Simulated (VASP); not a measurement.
# Li (Im-3m) in VASP: settings compared

The runs below take Li through single point, with PBE, LDA, PBE+D4.

Everything below comes from runs of VASP 6.6.1. Logs are shortened: lines on timing, memory, paths and dates and some standing lists are left out, and cuts for length are marked.

### 1 Starting point

It takes space group Im-3m (No. 229, cubic). Conventional cell: a = 3.430 Å, b = 3.430 Å, c = 3.430 Å, α = 90.00°, β = 90.00°, γ = 90.00°. Li (site symmetry m-3m) is surrounded by 8 Li at 2.97 Å.

### 2 Single point, PBE

INCAR

```
SYSTEM = Li
ALGO = Normal
EDIFF = 1E-6
ENCUT = 520
GGA = PE
ISIF = 2
ISMEAR = -1
LASPH = .True.
LCHARG = .False.
LREAL = .False.
LWAVE = .False.
NBANDS = 8
NELM = 80
PREC = Accurate
SIGMA = 0.05
```

KPOINTS

```
k-points
0
Gamma
  11 11 11
  0 0 0
```

POSCAR

```
Li
1.0
   -1.7149321171      1.7149321171      1.7149321171
    1.7149321171     -1.7149321171      1.7149321171
    1.7149321171      1.7149321171     -1.7149321171
Li
1
Direct
    0.0000000000      0.0000000000      0.0000000000
```

Potentials or basis: VASP PAW PBE potentials, release 64 (Li_sv).

The run is started by

```bash
$ cat potpaw_PBE.64/Li_sv/POTCAR > POTCAR
$ mpirun -np 1 vasp_std > vasp.out
```

OUTCAR:

```text
SYSTEM = Li
   EDIFF = 1E-6
   ENCUT = 520
   GGA = PE
   ISIF = 2
   ISMEAR = -1
   LASPH = .True.
   LREAL = .False.
   NELM = 80
   PREC = Accurate

 ion  position               nearest neighbor table
   1  0.000  0.000  0.000-

  LATTYP: Found a body centered cubic cell.
 ALAT       =     3.4298642342

  Lattice vectors:

 A1 = (  -1.7149321171,   1.7149321171,   1.7149321171)
 A2 = (   1.7149321171,  -1.7149321171,   1.7149321171)
 A3 = (   1.7149321171,   1.7149321171,  -1.7149321171)

Analysis of symmetry for initial positions (statically):
=====================================================================
 Subroutine PRICEL returns:
 Original cell was already a primitive cell.

 Routine SETGRP: Setting up the symmetry group for a
 body centered cubic supercell.

 Subroutine GETGRP returns: Found 48 space group operations
 (whereof 48 operations were pure point group operations)
 out of a pool of 48 trial point group operations.

The static configuration has the point symmetry O_h .

Analysis of symmetry for dynamics (positions and initial velocities):
=====================================================================
 Subroutine PRICEL returns:
 Original cell was already a primitive cell.

 Routine SETGRP: Setting up the symmetry group for a
 body centered cubic supercell.

 Subroutine GETGRP returns: Found 48 space group operations
 (whereof 48 operations were pure point group operations)
 out of a pool of 48 trial point group operations.

The dynamic configuration has the point symmetry O_h .

 Subroutine INISYM returns: Found 48 space group operations
 (whereof 48 operations are pure point group operations),
 and found     1 'primitive' translations

----------------------------------------------------------------------------------------

                                     Primitive cell

  volume of cell :      20.1744

  direct lattice vectors                    reciprocal lattice vectors
    -1.714932117  1.714932117  1.714932117     0.000000000  0.291556730  0.291556730
     1.714932117 -1.714932117  1.714932117     0.291556730  0.000000000  0.291556730
     1.714932117  1.714932117 -1.714932117     0.291556730  0.291556730  0.000000000

  length of vectors
     2.970349558  2.970349558  2.970349558     0.412323482  0.412323482  0.412323482

  position of ions in fractional coordinates (direct lattice)
     0.000000000  0.000000000  0.000000000

  ion indices of the primitive-cell ions
   primitive index   ion index
                 1           1

----------------------------------------------------------------------------------------

 KPOINTS: k-points

Automatic generation of k-mesh.
 Grid dimensions read from file:
 generate k-points for:   11   11   11

 Generating k-lattice:

  Cartesian coordinates                     Fractional coordinates (reciprocal lattice)
     0.000000000  0.026505157  0.026505157     0.090909091  0.000000000  0.000000000
     0.026505157  0.000000000  0.026505157     0.000000000  0.090909091  0.000000000
     0.026505157  0.026505157  0.000000000     0.000000000  0.000000000  0.090909091

  Length of vectors
     0.037483953  0.037483953  0.037483953

  Shift w.r.t. Gamma in fractional coordinates (k-lattice)
     0.000000000  0.000000000  0.000000000

 Subroutine IBZKPT returns following result:
 ===========================================

 Found     56 irreducible k-points:

 Following reciprocal coordinates:
            Coordinates               Weight
  0.000000  0.000000  0.000000      1.000000
  0.090909  0.000000  0.000000     12.000000
  0.181818  0.000000  0.000000     12.000000
  0.272727  0.000000  0.000000     12.000000
  0.363636  0.000000  0.000000     12.000000
  0.454545  0.000000  0.000000     12.000000
[... 16 lines left out ...]
  0.272727  0.181818  0.090909     48.000000
  0.363636  0.181818  0.090909     24.000000
 [... further k-points ...]
   k-points           NKPTS =     56   k-points in BZ     NKDIM =     56   number of bands    NBANDS=      8
   number of dos      NEDOS =    301   number of ions     NIONS =      1
   total plane-waves  NPLWV =  13824
   dimension x,y,z NGX =    24 NGY =   24 NGZ =   24
   dimension x,y,z NGXF=    48 NGYF=   48 NGZF=   48
   ions per type =               1
   NGX,Y,Z   is equivalent  to a cutoff of  13.43, 13.43, 13.43 a.u.
   NGXF,Y,Z  is equivalent  to a cutoff of  26.86, 26.86, 26.86 a.u.
 SYSTEM =  Li
   PREC   = accura    normal or accurate (medium, high low for compatibility)
   ISTART =      0    job   : 0-new  1-cont  2-samecut
   ICHARG =      2    charge: 1-file 2-atom 10-const
   ISPIN  =      1    spin polarized calculation?
   LNONCOLLINEAR =      F non collinear calculations
   LSORBIT =      F    spin-orbit coupling
   LASPH  =      T    aspherical Exc in radial PAW
   ENCUT  =  520.0 eV  38.22 Ry    6.18 a.u.   5.52  5.52  5.52*2*pi/ulx,y,z
   NELM   =     80;   NELMIN=  2; NELMDL= -5     # of ELM steps
   EDIFF  = 0.1E-05   stopping-criterion for ELM
   LREAL  =      F    real-space projection
   EDIFFG = 0.1E-04   stopping-criterion for IOM
   NSW    =      0    number of steps for IOM
   IBRION =     -1    ionic relax: 0-MD 1-quasi-New 2-CG
   NFREE  =      0    steps in history (QN), initial steepest desc. (CG)
   ISIF   =      2    stress and relaxation
   ISYM   =      2    0-nonsym 1-usesym 2-fastsym
   POTIM  = 0.5000    time-step for ionic-motion
   TEBEG  =    0.0;   TEEND  =   0.0 temperature during run
   PSTRESS=    0.0 pullay stress
   NELECT =       3.0000    total number of electrons
   NUPDOWN=      -1.0000    fix difference up-down
   EMIN   =  10.00;   EMAX   =-10.00  energy-range for DOS
   EFERMI =   0.00;   METHOD = LEGACY
   ISMEAR =    -1;   SIGMA  =   0.05  broadening in eV -4-tet -1-fermi 0-gaus
   EFERMI_NEDOS =   21; number of points for ismear=-14 and -15
   IALGO  =     38    algorithm
   IMIX   =      4    mixing-type and parameters
     AMIX     =   0.40;   BMIX     =  1.00
     AMIX_MAG =   1.60;   BMIX_MAG =  1.00
  volume/ion in A,a.u.               =      20.17       136.14
  Fermi-wavevector in a.u.,A,eV,Ry     =   0.867325  1.639006 10.235009  0.752252
  Thomas-Fermi vector in A             =   1.985842
   LORBIT       =      0    0 simple, 1 ext, 2 COOP (PROOUT), +10 PAW based schemes
[... 36 lines left out ...]
      4      15.2930      0.00000
      5      15.2930      0.00000
      6      20.0739      0.00000
      7      20.0739      0.00000
      8      20.0739      0.00000

 k-point     2 :       0.0909    0.0000    0.0000
  band No.  band energies     occupation
      1     -45.8807      2.00000
      2      -2.7713      2.00000
      3      14.2205      0.00000
      4      14.5711      0.00000
      5      15.0205      0.00000
      6      18.3355      0.00000
      7      18.5226      0.00000
      8      20.0690      0.00000

 k-point     3 :       0.1818    0.0000    0.0000
  band No.  band energies     occupation
      1     -45.8765      2.00000
      2      -2.3010      2.00000
      3      11.5453      0.00000
      4      13.3211      0.00000
      5      14.3186      0.00000
      6      16.8757      0.00000
      7      17.5085      0.00000
      8      19.9412      0.00000

 k-point     4 :       0.2727    0.0000    0.0000
  band No.  band energies     occupation
      1     -45.8709      2.00000
      2      -1.5203      2.00000
      3       8.6623      0.00000
      4      12.2324      0.00000
      5      13.5182      0.00000
      6      15.6219      0.00000
      7      17.4139      0.00000
      8      20.5903      0.00000

 k-point     5 :       0.3636    0.0000    0.0000
  band No.  band energies     occupation
      1     -45.8659      2.00000
      2      -0.4624      2.00000
      3       6.1138      0.00000
      4      11.4715      0.00000
      5      12.8900      0.00000
      6      14.7828      0.00000
      7      17.5925      0.00000
      8      21.7465      0.00000

 k-point     6 :       0.4545    0.0000    0.0000
  band No.  band energies     occupation
      1     -45.8628      2.00000
      2       0.6449      1.11049
      3       4.2455      0.00000
      4      11.0840      0.00000
      5      12.5552      0.00000
      6      14.3627      0.00000
      7      17.7916      0.00000
      8      23.0276      0.00000

 k-point     7 :       0.0909    0.0909    0.0000
  band No.  band energies     occupation
      1     -45.8778      2.00000
      2      -2.4576      2.00000
      3      12.9136      0.00000
      4      13.0334      0.00000
      5      14.1860      0.00000
      6      17.6278      0.00000
      7      17.9100      0.00000
      8      19.9630      0.00000

 k-point     8 :       0.1818    0.0909   -0.0000
  band No.  band energies     occupation
      1     -45.8729      2.00000
      2      -1.8299      2.00000
      3      10.1109      0.00000
      4      11.8359      0.00000
      5      13.1973      0.00000
      6      17.2997      0.00000
      7      17.4974      0.00000
      8      20.3037      0.00000

 k-point     9 :       0.2727    0.0909    0.0000
  band No.  band energies     occupation
      1     -45.8676      2.00000
      2      -0.8984      2.00000
      3       7.3754      0.00000
      4      10.9454      0.00000
      5      12.3675      0.00000
      6      16.6383      0.00000
      7      17.6682      0.00000
      8      21.1381      0.00000

 k-point    10 :       0.3636    0.0909    0.0000
  band No.  band energies     occupation
      1     -45.8635      2.00000
      2       0.2571      1.99932
      3       5.0951      0.00000
      4      10.3954      0.00000
      5      11.8353      0.00000
      6      16.1515      0.00000
      7      18.0015      0.00000
      8      22.3016      0.00000
[... 78 lines left out ...]
 k-point    18 :       0.1818    0.0909    0.0909
  band No.  band energies     occupation
      1     -45.8693      2.00000
      2      -1.2037      2.00000
      3       8.7662      0.00000
      4      10.4597      0.00000
      5      11.2392      0.00000
      6      18.5781      0.00000
      7      18.8342      0.00000
      8      21.7918      0.00000

 k-point    19 :       0.2727    0.0909    0.0909
  band No.  band energies     occupation
      1     -45.8649      2.00000
      2      -0.1302      2.00000
      3       6.2218      0.00000
      4       9.6819      0.00000
      5      10.6545      0.00000
      6      18.4124      0.00000
      7      19.1830      0.00000
      8      22.4928      0.00000

 k-point    20 :       0.3636    0.0909    0.0909
  band No.  band energies     occupation
      1     -45.8623      2.00000
      2       1.0337      0.00105
      3       4.3050      0.00000
      4       9.2874      0.00000
      5      10.3565      0.00000
      6      18.2051      0.00000
      7      19.4341      0.00000
      8      23.6524      0.00000

 k-point    21 :      -0.0909    0.0909    0.0909
  band No.  band energies     occupation
      1     -45.8792      2.00000
      2      -2.6141      2.00000
      3      13.7444      0.00000
      4      13.7444      0.00000
      5      14.6621      0.00000
      6      16.9830      0.00000
      7      19.2436      0.00000
      8      19.2436      0.00000

 k-point    22 :       0.1818    0.1818    0.0909
  band No.  band energies     occupation
      1     -45.8654      2.00000
      2      -0.2635      2.00000
      3       7.2339      0.00000
      4       8.4695      0.00000
      5      10.5233      0.00000
      6      19.7113      0.00000
      7      19.8911      0.00000
      8      22.8852      0.00000

 k-point    23 :       0.2727    0.1818    0.0909
  band No.  band energies     occupation
      1     -45.8625      2.00000
      2       0.9458      0.00607
      3       5.1896      0.00000
      4       7.6434      0.00000
      5      10.1334      0.00000
      6      20.1447      0.00000
      7      20.7178      0.00000
      8      23.7891      0.00000

 k-point    24 :       0.3636    0.1818    0.0909
  band No.  band energies     occupation
      1     -45.8614      2.00000
      2       1.8720      0.00000
      3       3.9291      0.00000
      4       7.4142      0.00000
      5      10.0039      0.00000
      6      20.1954      0.00000
      7      21.1406      0.00000
      8      24.5244      0.00000

 [... further k-points ...]
[... 5 lines left out ...]
  --------------------------------------------------------------------------------------
  -------------------------------------------------------------------------------------
  Total       -0.0034682     -0.0034682     -0.0034682      0.0000000      0.0000000     -0.0000000
  in kB       -0.2754315     -0.2754315     -0.2754315      0.0000000      0.0000000     -0.0000000
  external PRESSURE =      -0.2754315 kB  Pullay stress =       0.0000000 kB

 VOLUME and BASIS-vectors are now :
 -----------------------------------------------------------------------------
  energy-cutoff  :      520.00
  volume of cell :       20.17
      direct lattice vectors                 reciprocal lattice vectors
    -1.714932117  1.714932117  1.714932117     0.000000000  0.291556730  0.291556730
     1.714932117 -1.714932117  1.714932117     0.291556730  0.000000000  0.291556730
     1.714932117  1.714932117 -1.714932117     0.291556730  0.291556730  0.000000000

 POSITION                                       TOTAL-FORCE (eV/Angst)
 -----------------------------------------------------------------------------------
      0.00000      0.00000      0.00000        -0.000000      0.000000      0.000000
 -----------------------------------------------------------------------------------
    total drift:                                0.000000      0.000000     -0.000000

  FREE ENERGIE OF THE ION-ELECTRON SYSTEM (eV)
  ---------------------------------------------------
  free  energy   TOTEN  =        -1.9098057815 eV

  energy  without entropy=       -1.9060631918  energy(sigma->0) =       -1.90793449
```

Wall time 6.6 s (1 thread of Intel Xeon 8259CL, shared host); peak memory 0.13 GiB.

Results:

```
Free energy            : -1.9098 eV
Band gap on the k mesh : none (metal or under the smearing width)
```

Caveat: the cutoff is under 1.25 times the usual one of these potentials, so pressure, stress and relaxed cells hold a basis-set (Pulay) error.

### 3 Single point, LDA

This run uses another cell than the first one, of 19.02 Å³/atom, 0.943 times its volume.

INCAR

```
SYSTEM = Li
PREC = Accurate
ENCUT = 520
EDIFF = 1E-6
ISMEAR = -1
SIGMA = 0.05
LREAL = .FALSE.
LASPH = .TRUE.
NELM = 100
ALGO = Fast
ISIF = 2
LWAVE = .FALSE.
LCHARG = .TRUE.
GGA = CA
LELF = .TRUE.
LVHAR = .TRUE.
NBANDS = 8
```

KPOINTS

```
Automatic mesh
0
G
  11 11 11
  0 0 0
```

POSCAR

```
Li
1.0
   -1.6814593551      1.6814593551      1.6814593551
    1.6814593551     -1.6814593551      1.6814593551
    1.6814593551      1.6814593551     -1.6814593551
Li
1
Direct
    0.0000000000      0.0000000000      0.0000000000
```

Potentials or basis: VASP PAW LDA potentials, release 64 (Li_sv).

The run is started by

```bash
$ cat potpaw_LDA.64/Li_sv/POTCAR > POTCAR
$ mpirun -np 1 vasp_std > vasp.out
```

Wall time 9.9 s (1 thread of Intel Xeon 8259CL, shared host); peak memory 0.12 GiB.

It converged, with:

```
Free energy            : -2.0498 eV
Band gap on the k mesh : none (metal or under the smearing width)
```

Levels at points of the mesh, in eV from the Fermi level:
| k point | band 1 | band 2 | band 3 | band 4 | band 5 | band 6 | band 7 |
| --- | --- | --- | --- | --- | --- | --- | --- |
| (0.00, 0.00, 0.00) | -45.55 | -3.59 | 14.99 | 14.99 | 14.99 | 20.15 | 20.15 |

Caveat: the cutoff is under 1.25 times the usual one of these potentials, so pressure, stress and relaxed cells hold a basis-set (Pulay) error.

### 4 Single point, PBE+D4

This run uses another cell than the first one, of 20.02 Å³/atom, 0.993 times its volume.

INCAR

```
SYSTEM = Li
  ALGO = Normal
  EDIFF = 1E-6
  ENCUT = 520
  GGA = PE
  ISIF = 2
  ISMEAR = -1
  IVDW = 13
  LASPH = .True.
  LCHARG = .False.
  LREAL = .False.
  LWAVE = .False.
  NBANDS = 8
  NELM = 60
  PREC = Accurate
  SIGMA = 0.05
```

KPOINTS

```
k-points
0
Gamma
  11 11 11
  0 0 0
```

POSCAR

```
Li
1.0
   -1.7106370721      1.7106370721      1.7106370721
    1.7106370721     -1.7106370721      1.7106370721
    1.7106370721      1.7106370721     -1.7106370721
Li
1
Direct
    0.0000000000      0.0000000000      0.0000000000
```

Potentials or basis: VASP PAW PBE potentials, release 64 (Li_sv).

The run is started by

```bash
$ cat potpaw_PBE.64/Li_sv/POTCAR > POTCAR
$ mpirun -np 1 vasp_std > vasp.out
```

Run time: 7.9 s. Hardware: 1 thread of Intel Xeon 8259CL, shared host; peak memory 0.13 GiB.

The run converged. Its results:

```yaml
Free_energy: -1.9293 eV
Band_gap_on_the_k_mesh: none (metal or under the smearing width)
Dispersion_energy_per_atom: -0.020 eV
```

Levels at points of the mesh, in eV from the Fermi level:
```
           k point  band 1  band 2  band 3  band 4  band 5  band 6  band 7
(0.00, 0.00, 0.00)  -46.53   -3.59   14.72   14.72   14.72   19.51   19.51
```

Caveat: the cutoff is under 1.25 times the usual one of these potentials, so pressure, stress and relaxed cells hold a basis-set (Pulay) error; pairwise dispersion overbinds metals, which lowers pressure and volume.

### 5 Single point, PBE

This run uses another cell than the first one, of 21.61 Å³/atom, 1.071 times its volume.

INCAR

```
SYSTEM = Li
PREC = Accurate
ENCUT = 520
EDIFF = 1E-7
ISMEAR = 0
SIGMA = 0.011
LREAL = .False.
LASPH = .True.
NELM = 100
ALGO = Fast
ISIF = 2
LWAVE = .False.
LCHARG = .False.
GGA = PE
NBANDS = 8
```

KPOINTS

```
regular mesh
0
Gamma
  11 11 11
  0 0 0
```

POSCAR

```
Li
1.0
   -1.7546500000      1.7546500000      1.7546500000
    1.7546500000     -1.7546500000      1.7546500000
    1.7546500000      1.7546500000     -1.7546500000
Li
1
Direct
    0.0000000000      0.0000000000      0.0000000000
```

The run is started by

```bash
$ cat potpaw_PBE.64/Li_sv/POTCAR > POTCAR
$ mpirun -np 1 vasp_std > vasp.out
```

Wall time 13 s (1 thread of Intel Xeon 8259CL, shared host); peak memory 0.13 GiB.

Results (log left out):

* Free energy: -1.9039 eV
* Band gap on the k mesh: none (metal or under the smearing width)

Levels at points of the mesh, in eV from the Fermi level:
```
           k point  band 1  band 2  band 3  band 4  band 5
(0.00, 0.00, 0.00)  -46.62   -3.46   13.97   13.97   13.97
```

Caveat: the cutoff is under 1.25 times the usual one of these potentials, so pressure, stress and relaxed cells hold a basis-set (Pulay) error.

### 6 Single point, PBE

This run uses another cell than the first one, of 21.61 Å³/atom, 1.071 times its volume.

INCAR

```
PREC = Accurate
ENCUT = 520
EDIFF = 1E-7
ISMEAR = 0
SIGMA = 0.018000000000000002
LREAL = False
LASPH = True
NELM = 80
ALGO = Fast
ISIF = 2
LWAVE = False
LCHARG = True
GGA = PE
LELF = True
LVHAR = True
NBANDS = 8
```

KPOINTS

```
regular mesh
0
Gamma
  11 11 11
```

POSCAR is that of step 5.

Potentials or basis: VASP PAW PBE potentials, release 64 (Li_sv).

The run is started by

```bash
$ cat potpaw_PBE.64/Li_sv/POTCAR > POTCAR
$ mpirun -np 1 vasp_std > vasp.out
```

Wall time 14 s (1 thread of Intel Xeon 8259CL, shared host); peak memory 0.13 GiB.

Results (log left out):

```yaml
Free_energy: -1.9040 eV
Band_gap_on_the_k_mesh: none (metal or under the smearing width)
```

Levels at points of the mesh, in eV from the Fermi level:
```tsv
k point	band 1	band 2	band 3	band 4
(0.00, 0.00, 0.00)	-46.63	-3.46	13.96	13.96
```

Caveat: the cutoff is under 1.25 times the usual one of these potentials, so pressure, stress and relaxed cells hold a basis-set (Pulay) error.

### 7 The runs side by side

```csv
level,potentials or basis,cell,smearing,gap on the mesh (eV)
PBE,"VASP PAW PBE potentials, release 64 (Li_sv)","Im-3m, 20.17 Å³/atom",fermi-dirac 0.05 eV,none
LDA,"VASP PAW LDA potentials, release 64 (Li_sv)","Im-3m, 19.02 Å³/atom",fermi-dirac 0.05 eV,none
PBE+D4,"VASP PAW PBE potentials, release 64 (Li_sv)","Im-3m, 20.02 Å³/atom",fermi-dirac 0.05 eV,none
PBE,"VASP PAW PBE potentials, release 64 (Li_sv)","Im-3m, 21.61 Å³/atom",gaussian 0.011 eV,none
PBE,"VASP PAW PBE potentials, release 64 (Li_sv)","Im-3m, 21.61 Å³/atom",gaussian 0.018 eV,none
```

Alike in all rows: task single point; no spin polarisation; k mesh 11 × 11 × 11; cutoff (eV) 520.

Caveats: the cutoff is under 1.25 times the usual one of these potentials, so pressure, stress and relaxed cells hold a basis-set (Pulay) error; pairwise dispersion overbinds metals, which lowers pressure and volume (some runs).

Total energies depend on the potentials used, so only differences within one code and one set of settings carry meaning.
